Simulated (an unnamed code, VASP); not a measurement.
# Cross-check of Zn9Cu23 (Cu0.73Zn0.27, face-centred cubic solid solution) between VASP and the unnamed code

Wanted: the spread between two codes on one cell, functional and k mesh. The cell is invented: As first built, before any earlier steps moved the atoms or strained the cell (in the runner's words): 2x2x2 conventional cells of the Cu type (32 atoms: 23 Cu, 9 Zn); Cu/Zn share their sites, the best of 600 random draws by like-pair counts in two shells; start lattice by linear mixing of the end members' cells; atoms moved at random by 0.02 A. It may not be a known or stable phase. Of the first pair: The structure shown is the start of the unnamed-code relaxation below; VASP solves that cell, so the two are compared at the walk's first step.

Method: plane waves, with VASP 6.6.1 beside it; LDA, in the unnamed code.

### 1. The starting structure

The cell holds 32 atoms: 23 Cu and 9 Zn. Its edges and angles: a = 7.400 Å, b = 7.400 Å, c = 7.400 Å, α = 90.0°, β = 90.0°, γ = 90.0°. It derives from Cu (Cu type, space group 225), repeated 2×2×2. As first built, before any earlier steps moved the atoms or strained the cell (in the runner's words): 2x2x2 conventional cells of the Cu type (32 atoms: 23 Cu, 9 Zn); Cu/Zn share their sites, the best of 600 random draws by like-pair counts in two shells; start lattice by linear mixing of the end members' cells; atoms moved at random by 0.02 A.

### 2. The unnamed code: relaxation, LDA

The unnamed code runs on its default PAW (the set named soft_2) files.

The two programs are compared at the cell with which this relaxation starts, whose forces are those of its first step.

File input.yaml:

```yaml
crystal:
  lattice:
    - [7.39986, 0.0, 0.0]
    - [0.0, 7.39986, 0.0]
    - [0.0, 0.0, 7.39986]
  atoms:
    - { symbol: Cu, position: [0.00304, 0.24996, 0.24665] }
    - { symbol: Cu, position: [0.25042, 0.99806, 0.25086] }
    - { symbol: Cu, position: [0.00026, 0.9966, 0.50208] }
    - { symbol: Cu, position: [0.25168, 0.00255, 0.75028] }
    - { symbol: Cu, position: [0.24874, 0.25312, 0.50016] }
    - { symbol: Cu, position: [0.00212, 0.49985, 0.99712] }
    - { symbol: Cu, position: [0.99891, 0.49649, 0.49752] }
    - { symbol: Cu, position: [0.99884, 0.74833, 0.7561] }
    - { symbol: Cu, position: [0.2475, 0.49892, 0.75109] }
    - { symbol: Cu, position: [0.50552, 0.00018, 0.00156] }
    - { symbol: Cu, position: [0.49938, 0.24754, 0.24829] }
    - { symbol: Cu, position: [0.75245, 0.99971, 0.25008] }
    - { symbol: Cu, position: [0.49992, 0.00339, 0.50428] }
    - { symbol: Cu, position: [0.75013, 0.99866, 0.74896] }
    - { symbol: Cu, position: [0.74606, 0.24922, 0.50159] }
    - { symbol: Cu, position: [0.50151, 0.49845, 0.99996] }
    - { symbol: Cu, position: [0.49891, 0.75011, 0.2527] }
    - { symbol: Cu, position: [0.75071, 0.49802, 0.24892] }
    - { symbol: Cu, position: [0.74815, 0.75032, 0.99911] }
    - { symbol: Cu, position: [0.49642, 0.4984, 0.50187] }
    - { symbol: Cu, position: [0.49697, 0.74726, 0.75076] }
    - { symbol: Cu, position: [0.75546, 0.50082, 0.74774] }
    - { symbol: Cu, position: [0.74913, 0.75129, 0.50399] }
    - { symbol: Zn, position: [0.00406, 0.99724, 0.99866] }
    - { symbol: Zn, position: [0.24936, 0.25001, 0.00167] }
    - { symbol: Zn, position: [0.00092, 0.2497, 0.75403] }
    - { symbol: Zn, position: [0.00022, 0.7461, 0.25003] }
    - { symbol: Zn, position: [0.24875, 0.4995, 0.25497] }
    - { symbol: Zn, position: [0.25135, 0.74651, 0.00039] }
    - { symbol: Zn, position: [0.25125, 0.74884, 0.50233] }
    - { symbol: Zn, position: [0.74871, 0.25185, 0.99846] }
    - { symbol: Zn, position: [0.49784, 0.25229, 0.74602] }
kpoints:
  mp_grid: { grid: [3, 3, 3] }
hamiltonian:
  xc: lda
scf:
  occupations: { method: methfessel_paxton, width: 0.15 }
output:
  forces: true
  stress: true
relax:
  f_tol: 0.02
  max_steps: 45
  cell: { stress_tol: 0.1 }
```

Started as:

```console
$ dft run input.yaml --threads 8 --pin off --max-ram 15360MiB --backend cpu --events-out ev --progress --plain --runs-dir out
```

Numbers of over 12 decimals in the logs are rounded to 6 here.

Log:

```text
The last accepted step is kept in <dir> (removed where the run ends without a failure and the disk answers)
Engine: dft, x86_64-unknown-linux-gnu
Pseudopotentials: kind: paw
Pseudopotential: Cu, paw, valence charge 19, recommended cutoff 420 eV (normal), Cu.paw
Pseudopotential: Zn, paw, valence charge 12, recommended cutoff 420 eV (normal), Zn.paw
Functional definition: SPW92
  exchange = slater_x
  correlation = pw_c
Crystal: 32 atoms, lattice volume = 405.201 Å³
Basis set: ecut = 420 eV, 7881 PW (Γ)
Bands: 327, of which v1, the nominal top of the filled ones, is band 273 counted from 1 (272 counted from 0)
Symmetry: 1 space group operations
Space group: P1 (ITA 1), of the structure as read, at distance tolerance 7.4e-5 Å
k-points: 14 of 27 (time reversal used)
Non-local potential: Cu, projectors of the file, l = 0: 3, l = 1: 2, l = 2: 3, l = 3: 1
Non-local potential: Zn, projectors of the file, l = 0: 2, l = 1: 2, l = 2: 3, l = 3: 1
PAW form: soft (Blöchl's): semilocal exchange-correlation on the pseudo side does not see the compensation charge
PAW frozen core: Cu, regenerated for the run's functional, and the local potential with it (the file was generated under x = pbe(κ = 0.804, μ = 0.219515), c = pbe(β = 0.066725))
PAW frozen core: Zn, regenerated for the run's functional, and the local potential with it (the file was generated under x = pbe(κ = 0.804, μ = 0.219515), c = pbe(β = 0.066725))
PAW one-centre angular grid: Cu, 590 points (default); XC on 64 Gauss nodes
PAW one-centre angular grid: Zn, 590 points (default); XC on 64 Gauss nodes
Initial density: superposition of atomic densities (neutral atoms: chi_scale 0, normalization atom), corrected by the library's trained network
Initial wavefunctions: pseudopotential atomic-orbital guess
Functional: x = slater, c = lda
SCF iter   1: F=—  HF=-179997.638163 eV  |F-HF|=—  |Δ(HF+E_count)|=         —  Δρ=2.07e-2  dr2=8.35e-1  ethr=1.77e-3  ⟨swp⟩=5.0  Hψ=16446  notcnv=0  defer=129
preconditioner: auto → Kerker (q_TF=auto, 2.866 Å⁻¹)  [metal: Δε(μ)=0.042 eV  Ē_g=10.118 eV  σ=0.150 eV  W_gap=0.23  n_scr=170 (ndim 8)  ℏωp=35.0 eV  f_vac=0.000  D(μ)=10.35/eV (n_scr^D=80)]
SCF iter   2: F=—  HF=-179997.453756 eV  |F-HF|=—  |Δ(HF+E_count)|=   1.84e-1  S|Δr|=    0.00e0  Δρ=2.29e-3  dr2=1.24e-2  ethr=1.53e-4  ⟨swp⟩=2.0  Hψ=7128  notcnv=0  defer=577
SCF iter   3: F=—  HF=-179997.448074 eV  |F-HF|=—  |Δ(HF+E_count)|=   5.68e-3  S|Δr|=    0.00e0  Δρ=2.28e-3  dr2=1.22e-2  ethr=2.28e-6  ⟨swp⟩=2.0  Hψ=7557  notcnv=0  defer=577
SCF iter   4: F=—  HF=-179997.444991 eV  |F-HF|=—  |Δ(HF+E_count)|=   3.08e-3  S|Δr|=    0.00e0  Δρ=6.61e-4  dr2=1.73e-3  ethr=2.24e-6  ⟨swp⟩=2.5  Hψ=6497  notcnv=0  defer=577
SCF iter   5: F=—  HF=-179997.444758 eV  |F-HF|=—  |Δ(HF+E_count)|=   2.33e-4  S|Δr|=    0.00e0  Δρ=2.46e-4  dr2=2.79e-4  ethr=3.17e-7  ⟨swp⟩=2.0  Hψ=6470  notcnv=0  defer=577
SCF iter   6: F=—  HF=-179997.444640 eV  |F-HF|=—  |Δ(HF+E_count)|=   1.18e-4  S|Δr|=    0.00e0  Δρ=9.06e-5  dr2=6.38e-5  ethr=5.11e-8  ⟨swp⟩=2.0  Hψ=6480  notcnv=0  defer=577
SCF iter   7: F=—  HF=-179997.443554 eV  |F-HF|=—  |Δ(HF+E_count)|=   1.09e-3  S|Δr|=    0.00e0  Δρ=4.06e-5  dr2=8.88e-6  ethr=1.17e-8  ⟨swp⟩=2.0  Hψ=6582  notcnv=0  defer=577
SCF iter   8: F=—  HF=-179997.443553 eV  |F-HF|=—  |Δ(HF+E_count)|=   8.42e-7  S|Δr|=    0.00e0  Δρ=1.75e-5  dr2=1.45e-6  ethr=1.63e-9  ⟨swp⟩=2.0  Hψ=7679  notcnv=0  defer=577
SCF iter   9: F=—  HF=-179997.443553 eV  |F-HF|=—  |Δ(HF+E_count)|=   2.44e-7  S|Δr|=    0.00e0  Δρ=5.07e-6  dr2=2.28e-7  ethr=2.67e-10  ⟨swp⟩=2.0  Hψ=6812  notcnv=0  defer=577
SCF iter  10: F=-179997.443553 eV  HF=-179997.443553 eV  |F-HF|=1.75e-8  |Δ(HF+E_count)|=   3.22e-8  S|Δr|=    0.00e0  Δρ=1.59e-6  dr2=1.73e-8  ethr=1.83e-11  ⟨swp⟩=5.4  Hψ=14552  notcnv=0
SCF 1 converged in 10 iterations: F = -179997.443553 eV  dr2 = 1.73e-8
  greatest PAW one-centre occupation: 1.000 electrons in one spin orbital (limit 2), on the Cu atom at site 2 (counted from 0), in its partial waves of l = 0
relax step   1: F+E_penalty+E_count = -179997.44355293 eV  Δ(F+E_penalty+E_count) = +0.000e0 eV  max|allowed force component| = 6.582e-1 eV/Å  Δτ_max = 0.0000 Å  P = -13.780 GPa  Ω = 405.201 Å³  (10 SCF iters, dr2 threshold 1.00e-7 eV, accepted)
Crystal: 32 atoms, lattice volume = 377.816 Å³
Basis set: ecut = 420 eV, 7323 PW (Γ)
Initial density: handed on by an earlier stage of this run
Initial wavefunctions: those handed on with the density
[...]
SCF iter   1: F=—  HF=-179999.734670 eV  |F-HF|=—  |Δ(HF+E_count)|=         —  Δρ=2.75e-2  dr2=1.94e0  ethr=3.55e-4  ⟨swp⟩=1.6  Hψ=18864  notcnv=0
[...]
Initial wavefunctions: pseudopotential atomic-orbital guess (no wavefunctions were taken with the density)
iter 1 solved again at ethr=4.40e-8 eV; its pass at ethr=3.10e-3 eV (dr2=2.40e-4 eV) is discarded
SCF iter   1: F=—  HF=-179999.662331 eV  |F-HF|=—  |Δ(HF+E_count)|=         —  Δρ=2.30e-4  dr2=2.53e-5  ethr=4.40e-8  ⟨swp⟩=3.1  Hψ=27970  notcnv=0
preconditioner: auto → Kerker (q_TF=auto, 2.918 Å⁻¹)  [metal: Δε(μ)=0.034 eV  Ē_g=11.045 eV  σ=0.150 eV  W_gap=0.19  n_scr=154 (ndim 8)  ℏωp=37.0 eV  f_vac=0.000  D(μ)=8.58/eV (n_scr^D=56)]
[...]
SCF converged after 8 iterations
Stability not checked: this state was not tested for a lower state beside it, because cold or Methfessel-Paxton smearing, or corrected tetrahedra, fill the levels in a way that the test cannot read (fill_not_monotonic; see scf.lower_state_search)
Free energy (F): -179999.662331 eV
Harris-Foulkes:  -179999.662331 eV  (|F-HF|=6.98e-10)
Internal energy: -179999.672702 eV  (E = F + TS)
E sigma→0 (E₀):  -179999.664924 eV
Entropy (-TS):   0.010371 eV (0.324 meV/atom)
Fermi energy:    16.822459 eV
--- Per-component energies (eV) ---
  E_band       = -7349.453344
  E_kinetic    = 8133.935711
  E_local      = -108619.747554  (includes V_loc(G=0)·N_el)
  E_nonlocal   = 14564.439288
  E_hartree    = 47821.845992
  E_xc         = -3304.492187
  E_vxc        = -3184.772070  (∫ρ·V_xc dr)
  E_paw        = -52397.770352  (= ΣΔE_a)
  E_vpaw       = -13887.001036  (= ΣTr[D̂ρ^β])
  E_aug_tail   = 0.001243  (compensation charges beyond the density's cutoff)
  E_ewald      = -86222.241296
  E_core_change = 24.356454  (= ΣΔE_core)
  E_smearing   = 0.010371  (= −TS)
  E_closure    = -0.000000  (closes the sum)
  Σ components = -179999.662331   (vs F -179999.662331, Δ=0.00e0)
--- Forces (eV/Å), atoms counted from 1 ---
  atom   1  Cu    -0.00221325    -0.00039794     0.00276715
  atom   2  Cu    -0.00006356     0.00115334     0.00045436
  atom   3  Cu    -0.00157783    -0.00025793    -0.00001168
  atom   4  Cu    -0.00004045    -0.00169439    -0.00036528
  atom   5  Cu     0.00103838    -0.00038386    -0.00162901
  atom   6  Cu     0.00002692     0.00135424    -0.00091081
  atom   7  Cu    -0.00036064     0.00025109     0.00035787
  atom   8  Cu     0.00077496    -0.00116388    -0.00092738
  atom   9  Cu     0.00145243     0.00196344    -0.00055980
  atom  10  Cu    -0.00057414     0.00052562    -0.00001764
  atom  11  Cu     0.00000999     0.00020385     0.00218803
  atom  12  Cu    -0.00019293     0.00020335     0.00174236
  atom  13  Cu     0.00108587    -0.00012604    -0.00056610
  atom  14  Cu     0.00108492     0.00143553    -0.00021855
  atom  15  Cu    -0.00128680    -0.00084799    -0.00033499
  atom  16  Cu    -0.00100592    -0.00055419    -0.00042348
  atom  17  Cu    -0.00187194    -0.00058503     0.00102735
  atom  18  Cu    -0.00010156     0.00117334     0.00222374
  atom  19  Cu     0.00118079    -0.00087081    -0.00047959
  atom  20  Cu    -0.00066872     0.00012314    -0.00046276
  atom  21  Cu    -0.00134298    -0.00118823    -0.00137593
  atom  22  Cu     0.00000951    -0.00038288    -0.00170113
  atom  23  Cu     0.00066357    -0.00003316    -0.00039279
  atom  24  Zn    -0.00143791    -0.00037869    -0.00025397
  atom  25  Zn     0.00161673     0.00100387     0.00135374
  atom  26  Zn    -0.00160270    -0.00133613    -0.00000301
  atom  27  Zn     0.00121768     0.00166586     0.00057533
  atom  28  Zn     0.00147021     0.00327084     0.00079425
  atom  29  Zn    -0.00017812    -0.00205126     0.00031743
  atom  30  Zn    -0.00031554    -0.00109883    -0.00096748
  atom  31  Zn    -0.00018781    -0.00095044    -0.00175287
  atom  32  Zn     0.00337974    -0.00002311    -0.00046504
  max |Σ_I F_I| component: 1.77e-5 eV/Å
--- Stress (GPa, compression-positive) ---
        0.006931      -0.010777       0.012586
       -0.010777       0.071848       0.003726
        0.012586       0.003726      -0.023296
  P = ⅓ Tr σ = 0.0185 GPa (0.185 kbar)
--- Relaxed structure (6 steps of the walk, 6 accepted, 1 SCFs on fresh bases) ---
  F+E_penalty+E_count = -179999.66233080 eV   max|allowed force component| = 3.380e-3 eV/Å   (the final SCF, on the basis selected at the relaxed cell)
  cell:  # Å, volume = 364.2795 Å³
    - [7.080711, -0.00600391, -0.00075326]
    - [-0.00600391, 7.220043, -0.00579725]
    - [-0.00075326, -0.00579725, 7.125554]
  atoms:
    - { symbol: Cu, position: [-0.000397027, 0.248599, 0.253230] }
    - { symbol: Cu, position: [0.250631, 0.998273, 0.251199] }
    - { symbol: Cu, position: [-0.00147865, 0.998991, 0.500193] }
    - { symbol: Cu, position: [0.250455, 0.00105799, 0.750381] }
    - { symbol: Cu, position: [0.250273, 0.246125, 0.498429] }
    - { symbol: Cu, position: [0.000146853, 0.500689, 1.000543] }
    - { symbol: Cu, position: [0.997966, 0.500991, 0.499730] }
    - { symbol: Cu, position: [0.997158, 0.747808, 0.749855] }
    - { symbol: Cu, position: [0.250561, 0.499032, 0.748741] }
    - { symbol: Cu, position: [0.502972, -0.00154029, 0.00103904] }
    - { symbol: Cu, position: [0.500913, 0.246917, 0.254929] }
    - { symbol: Cu, position: [0.747807, 0.999125, 0.253033] }
    - { symbol: Cu, position: [0.502087, -0.00137841, 0.499393] }
    - { symbol: Cu, position: [0.749806, 0.998308, 0.748859] }
    - { symbol: Cu, position: [0.750129, 0.249479, 0.496829] }
    - { symbol: Cu, position: [0.501664, 0.500874, 1.000082] }
    - { symbol: Cu, position: [0.502531, 0.750178, 0.251050] }
    - { symbol: Cu, position: [0.747687, 0.499827, 0.252653] }
    - { symbol: Cu, position: [0.747442, 0.747327, 0.999320] }
    - { symbol: Cu, position: [0.502754, 0.500717, 0.500929] }
    - { symbol: Cu, position: [0.504697, 0.749963, 0.750040] }
    - { symbol: Cu, position: [0.750018, 0.501969, 0.749500] }
    - { symbol: Cu, position: [0.747599, 0.749780, 0.502566] }
    - { symbol: Zn, position: [-0.00429697, 0.996204, 0.999756] }
    - { symbol: Zn, position: [0.253052, 0.248141, 0.00342825] }
    - { symbol: Zn, position: [-0.00104419, 0.253409, 0.741271] }
    - { symbol: Zn, position: [-0.00858526, 0.748064, 0.253761] }
    - { symbol: Zn, position: [0.253485, 0.495154, 0.255549] }
    - { symbol: Zn, position: [0.256428, 0.748716, -0.00550391] }
    - { symbol: Zn, position: [0.253529, 0.753378, 0.507214] }
    - { symbol: Zn, position: [0.747391, 0.253818, 1.007243] }
    - { symbol: Zn, position: [0.501308, 0.249295, 0.742988] }
```

Run time: 2.8 min. Hardware: 8 threads of Intel Xeon 6975P-C (Granite Rapids), shared host; peak memory 5.3 GiB.

### 3. VASP: single point, LDA, start cell, pair 1

The same cell, functional (in two slightly different forms), mesh and smearing now go to VASP, with its own data sets.

Lines of VASP's logs that name or quote its potential files are left out.

File INCAR:

```
SYSTEM = Zn9Cu23
PREC = Accurate
ENCUT = 520
EDIFF = 1E-06
NELM = 120
ISMEAR = 1
SIGMA = 0.15
LREAL = Auto
ALGO = Normal
GGA = PW92
NBANDS = 212
LASPH = .TRUE.
LORBIT = 11
LWAVE = .FALSE.
LCHARG = .FALSE.
ISIF = 2
GGA_COMPAT = .FALSE.
KPAR = 4
```

File POSCAR:

```
Zn9Cu23
1.0
    7.3998600000      0.0000000000      0.0000000000
    0.0000000000      7.3998600000      0.0000000000
    0.0000000000      0.0000000000      7.3998600000
Cu Zn
23 9
Direct
    0.0030405981      0.2499641885      0.2466533151
    0.2504236567      0.9980594227      0.2508560973
    0.0002567616      0.9965999357      0.5020770663
    0.2516804372      0.0025541024      0.7502844648
    0.2487344355      0.2531264105      0.5001581111
    0.0021216618      0.4998472944      0.9971134589
    0.9989107902      0.4964958797      0.4975229261
    0.9988432214      0.7483249683      0.7560953856
    0.2475046825      0.4989148443      0.7510952910
    0.5055230775      0.0001756790      0.0015540835
    0.4993743125      0.2475452238      0.2482884811
    0.7524466679      0.9997081026      0.2500858124
    0.4999148633      0.0033919561      0.5042798107
    0.7501358134      0.9986540286      0.7489601155
    0.7460546551      0.2492209312      0.5015905706
    0.5015094880      0.4984553762      0.9999648642
    0.4989148443      0.7501087858      0.2526939699
    0.7507033917      0.4980229356      0.2489236283
    0.7481492893      0.7503250061      0.9991134967
    0.4964147970      0.4984013211      0.5018743598
    0.4969688616      0.7472573805      0.7507574468
    0.7554602384      0.5008202858      0.7477438762
    0.7491357945      0.7512844838      0.5039960215
    0.0040541308      0.9972350828      0.9986540286
    0.2493560689      0.2500047298      0.0016757074
    0.0009189363      0.2496939131      0.7540277789
    0.0002162203      0.7460951964      0.2500317574
    0.2487479493      0.4994959364      0.2549642831
    0.2513561067      0.7465141232      0.0003918993
    0.2512479966      0.7488384915      0.5023338279
    0.7487033538      0.2518561162      0.9984648358
    0.4978337428      0.2522885568      0.7460141138
```

File KPOINTS:

```
Automatic mesh
0
Gamma
3 3 3
0 0 0
```

Potentials, in the order of the species: Cu and Zn (LDA family, release 64).

Started as:

```console
$ mpirun -np 4 vasp_std
```

Log:

```text
[banner, memory and clock lines left out]
running    4 mpi-ranks, on    1 nodes
[...]
|                                                                             |
|               ----> ADVICE to this user running VASP <----                  |
|                                                                             |
|     You enforced a specific xc type in the INCAR file but a different       |
|     [... a line on the potential file left out ...]
|     I HOPE YOU KNOW WHAT YOU ARE DOING!                                     |
|                                                                             |

 LDA part: xc-table for (Slater(with rela. corr.)+PW92), standard interpolation
 POSCAR, INCAR and KPOINTS ok, starting setup
[...]
entering main loop
       N       E                     dE             d eps       ncg     rms          rms(c)
DAV:   1     0.401463845639E+04    0.40146E+04   -0.14575E+05  5936   0.299E+03
DAV:   2     0.727452120924E+03   -0.32872E+04   -0.31875E+04  5936   0.711E+02
DAV:   3    -0.797035538795E+02   -0.80716E+03   -0.76690E+03  5936   0.324E+02
DAV:   4    -0.146950489999E+03   -0.67247E+02   -0.64152E+02  7148   0.120E+02
[...]
DAV:  18    -0.124698948352E+03    0.37262E-05   -0.94624E-06  5720   0.356E-02    0.118E-02
DAV:  19    -0.124698946440E+03    0.19124E-05   -0.48896E-06  5048   0.300E-02    0.475E-03
DAV:  20    -0.124698946471E+03   -0.30872E-07   -0.13944E-06  3208   0.128E-02
   1 F= -.12469895E+03 E0= -.12470418E+03  d E =0.157104E-01
```

From OUTCAR (step 3):

```text
  Total      -33.9155558    -31.9191743    -32.9314697     -0.3348129     -0.1556550     -0.0240160
  in kB     -134.1031599   -126.2094055   -130.2120528     -1.3238605     -0.6154647     -0.0949602
  external PRESSURE =    -130.1748727 kB  Pullay stress =       0.0000000 kB

 POSITION                                       TOTAL-FORCE (eV/Angst)
 -----------------------------------------------------------------------------------
      0.02250      1.84970      1.82520        -0.179747     -0.085684      0.289222
      1.85310      7.38550      1.85630         0.097752      0.152550      0.131857
      0.00190      7.37470      3.71530        -0.048433      0.149752     -0.053840
      1.86240      0.01890      5.55200         0.029409     -0.137437     -0.090301
      1.84060      1.87310      3.70110        -0.018714     -0.243514     -0.092421
      0.01570      3.69880      7.37850        -0.185221      0.072606      0.079826
      7.39180      3.67400      3.68160        -0.166997      0.033416      0.134805
      7.39130      5.53750      5.59500        -0.064758     -0.014193     -0.255128
      1.83150      3.69190      5.55800         0.037715      0.089603     -0.077320
      3.74080      0.00130      0.01150        -0.090293     -0.126735     -0.002656
      3.69530      1.83180      1.83730         0.089617     -0.020842      0.218035
      5.56800      7.39770      1.85060        -0.131906     -0.006836      0.173906
      3.69930      0.02510      3.73160         0.056885     -0.119275     -0.208869
      5.55090      7.38990      5.54220        -0.058432     -0.134077     -0.030508
[...]
-----------------------------------------------------------------------------------
    total drift:                                0.004091      0.010619      0.001219

  FREE ENERGIE OF THE ION-ELECTRON SYSTEM (eV)
  ---------------------------------------------------
  free  energy   TOTEN  =      -124.6989464708 eV

  energy  without entropy=     -124.7146568349  energy(sigma->0) =     -124.70418326

[... 3 further parts left out ...]
[key lines of the parts left out:]
E-fermi :   5.9514
```

This run has no spin polarisation. Its electron count is odd, so without a moment it is a metal by construction. The k-mesh is coarse for a metal.

[end of part 1 of 2]

[Lines on the potential files, build, host, timing and source positions are cut from VASP's logs without a mark.]

[Logs are printed without paths, hosts, clocks, repeated set-up lines and the standing remarks that a program may print on its own settings, such as how far it seeks lower states.]

[Hosts, paths, dates, database ids (printed as entryN), source tags and the programs' standing remarks are cut or masked in the printed files.]

[VASP runs that did not converge can be left out without a line of their own.]
